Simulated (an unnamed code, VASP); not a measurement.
# CdSe: VASP beside the unnamed code, part 2 of 2

Aim: how closely do two programs agree when they are given the same cell, functional and k mesh?

VASP 6.6.1 and the unnamed code.

So far: Set-up; the unnamed code: band structure, HSE06; VASP: band structure, HSE06.

### 3. VASP: band structure, HSE06 (continued)

Level of this step: HSE06; plane waves and PAW (Cd, Se) (VASP).

Numbers of over 12 decimals in the logs are rounded to 6 here.

From OUTCAR (step 3):

```text
ion  position               nearest neighbor table
   1  0.000  0.000  0.000-   2 2.66   2 2.66   2 2.66   2 2.66
   2  0.750  0.750  0.750-   1 2.66   1 2.66   1 2.66   1 2.66

  LATTYP: Found a face centered cubic cell.
 ALAT       =     6.1405423972

 Subroutine GETGRP returns: Found 24 space group operations
 (whereof 24 operations were pure point group operations)

The static configuration has the point symmetry T_d .

 Found      8 irreducible k-points:

   k-points           NKPTS =      8   k-points in BZ     NKDIM =     64   number of bands    NBANDS=     15

   dimension x,y,z NGX =    28 NGY =   28 NGZ =   28
   dimension x,y,z NGXF=    56 NGYF=   56 NGZF=   56

   ENCUT  =  400.0 eV  29.40 Ry    5.42 a.u.   7.08  7.08  7.08*2*pi/ulx,y,z

   NELECT =      18.0000    total number of electrons

 k-points in reciprocal lattice and weights: Automatic mesh
   0.00000000  0.00000000  0.00000000       0.016
   0.25000000  0.00000000  0.00000000       0.125
   0.50000000  0.00000000  0.00000000       0.062
   0.25000000  0.25000000  0.00000000       0.094
   0.50000000  0.25000000  0.00000000       0.375
  -0.25000000  0.25000000  0.00000000       0.188
   0.50000000  0.50000000  0.00000000       0.047
  -0.25000000  0.50000000  0.25000000       0.094

  exchange ACFDT corr.  =         0.00000000  see jH, gK, PRB 81, 115126

 average (electrostatic) potential at core
       1 -33.7119       2 -52.8377

 E-fermi :   0.2675

 k-point     1 :       0.0000    0.0000    0.0000
  band No.  band energies     occupation
    ...
      5      -8.5944      2.00000
      6      -8.5944      2.00000
      7       0.1263      2.00000
      8       0.1263      2.00000
      9       0.1263      2.00000
     10       1.6383      0.00000
     11       7.1192      0.00000
     12       7.1192      0.00000
     13       7.1192      0.00000
     14      11.0279      0.00000
    ...

 k-point     2 :       0.2500    0.0000    0.0000
  band No.  band energies     occupation
    ...
      5      -8.5930      2.00000
      6      -8.5930      2.00000
      7      -2.5699      2.00000
      8      -0.2776      2.00000
      9      -0.2776      2.00000
     10       3.3576      0.00000
     11       7.1017      0.00000
     12       7.6474      0.00000
     13       7.6474      0.00000
     14      11.2614      0.00000
    ...

 k-point     3 :       0.5000    0.0000    0.0000
  band No.  band energies     occupation
    ...
      5      -8.5758      2.00000
      6      -8.2815      2.00000
      7      -4.3725      2.00000
      8      -0.6303      2.00000
      9      -0.6303      2.00000
     10       3.4885      0.00000
     11       7.6033      0.00000
     12       7.6033      0.00000
     13       8.5670      0.00000
     14      11.2564      0.00000
    ...

  energy-cutoff  :      400.00
  volume of cell :       57.88
      direct lattice vectors                 reciprocal lattice vectors
     0.000000000  3.070271199  3.070271199    -0.162852063  0.162852063  0.162852063
     3.070271199  0.000000000  3.070271199     0.162852063 -0.162852063  0.162852063
     3.070271199  3.070271199  0.000000000     0.162852063  0.162852063 -0.162852063

 POSITION                                       TOTAL-FORCE (eV/Angst)
 -----------------------------------------------------------------------------------
      0.00000      0.00000      0.00000         0.000000      0.000000      0.000000
      4.60541      4.60541      4.60541        -0.000000     -0.000000     -0.000000
 -----------------------------------------------------------------------------------
    total drift:                               -0.000059     -0.000077     -0.000045

  FREE ENERGIE OF THE ION-ELECTRON SYSTEM (eV)
  ---------------------------------------------------
  free  energy   TOTEN  =        -6.8289295628 eV

  energy  without entropy=       -6.8289295628  energy(sigma->0) =       -6.82892956

 total charge
# of ion       s       p       d       tot
------------------------------------------
    1        0.407   0.296   9.594  10.297
    2        1.447   2.454   0.018   3.919
--------------------------------------------------
tot          1.853   2.750   9.613  14.216

[... 3 further parts left out ...]
```

The k-mesh is coarse for exact exchange; levels may shift by about 0.1 eV on a finer one. Spin-orbit coupling is off here; it would split degenerate levels, and it lifts a valence top of Se p states by about 0.1 eV.

### 4. Differences

Known differences besides the PAW data sets themselves: exact exchange at q = 0 is treated differently, which shows on coarse meshes; VASP keeps PBE cores, the unnamed code makes them for the functional; the data sets hold 36 valence electrons in the unnamed code (default PAW (the set named soft_2) files) and 18 in VASP; the cutoff is 420 eV in the unnamed code and 400 eV in VASP; VASP takes a coarser grid for exact exchange (PRECFOCK = Fast). Total energies have different zeros and are not compared.

Both answers:

| quantity | unnamed code | VASP | difference |
| --- | --- | --- | --- |
| gap over the path points (eV) | 1.510 | 1.512 | -0.001 |

Levels at points of the path, from each program's valence-band top (eV; 4 filled, then empty):

| k (reciprocal lattice) | unnamed code | VASP |
| --- | --- | --- |
| 0.000 0.000 0.000 | -8.77 0.00 0.00 0.00 1.51 6.99 6.99 | -8.72 0.00 0.00 0.00 1.51 6.99 6.99 |
| 0.500 0.000 0.500 | -8.36 -4.21 -1.88 -1.88 4.01 4.73 10.18 | -8.32 -4.21 -1.88 -1.88 4.02 4.74 10.21 |
| 0.500 0.200 0.700 | -8.26 -4.08 -2.26 -2.18 5.69 5.93 8.04 | -8.22 -4.08 -2.26 -2.18 5.70 5.94 8.05 |
| 0.400 0.350 0.750 | -8.29 -4.11 -2.56 -1.59 4.75 6.17 9.04 | -8.25 -4.10 -2.55 -1.59 4.75 6.18 9.05 |
| 0.150 0.150 0.300 | -8.75 -2.41 -0.97 -0.27 3.62 6.50 7.51 | -8.71 -2.41 -0.96 -0.27 3.62 6.51 7.51 |
| 0.200 0.200 0.200 | -8.77 -2.08 -0.29 -0.29 3.00 6.75 7.41 | -8.72 -2.08 -0.29 -0.29 3.00 6.77 7.42 |
| 0.550 0.400 0.550 | -8.40 -4.36 -1.54 -0.97 4.22 6.71 8.00 | -8.36 -4.36 -1.53 -0.97 4.23 6.73 8.01 |
| 0.600 0.250 0.650 | -8.29 -4.11 -2.56 -1.59 4.75 6.17 9.04 | -8.25 -4.10 -2.55 -1.59 4.75 6.18 9.05 |
| 0.500 0.250 0.750 | -8.25 -4.07 -2.30 -2.21 6.11 6.12 7.53 | -8.21 -4.06 -2.30 -2.21 6.11 6.13 7.54 |
| 0.500 0.500 0.500 | -8.45 -4.50 -0.76 -0.76 3.36 7.47 7.47 | -8.41 -4.50 -0.76 -0.76 3.36 7.48 7.48 |

Among the levels compared (up to four filled and three empty ones at each point), filled levels agree within 46 meV and empty ones within 32 meV.

### 5. What came out

| Item | Value |
| --- | --- |
| difference in gap over the path points (band structure, HSE06) | -0.0013 eV |

The difference in gap over the path points is -0.0013 eV (band structure, HSE06), within the 0.08 eV picked in this series as the mark of a large difference. How closely two codes agree says nothing of how well the functional describes the real material.

What the underlying runs cost (SCF and bands, HSE06, CdSe, 2 atoms, k-mesh 4×4×4), on shared hosts:

| program | cutoff | hardware | wall time |
| --- | --- | --- | --- |
| VASP | 400 eV | 4 MPI ranks of Intel Xeon 6975P-C (Granite Rapids) | not given |
| unnamed code | 420 eV | 4 threads of Arm Neoverse V2 | 19 s |

[Lines on the potential files, build, host, timing and source positions are cut from VASP's logs without a mark.]

[Logs are printed without paths, hosts, clocks, repeated set-up lines and the standing remarks that a program may print on its own settings, such as how far it seeks lower states.]

[Hosts, paths, dates, database ids (printed as entryN), source tags and the programs' standing remarks are cut or masked in the printed files.]
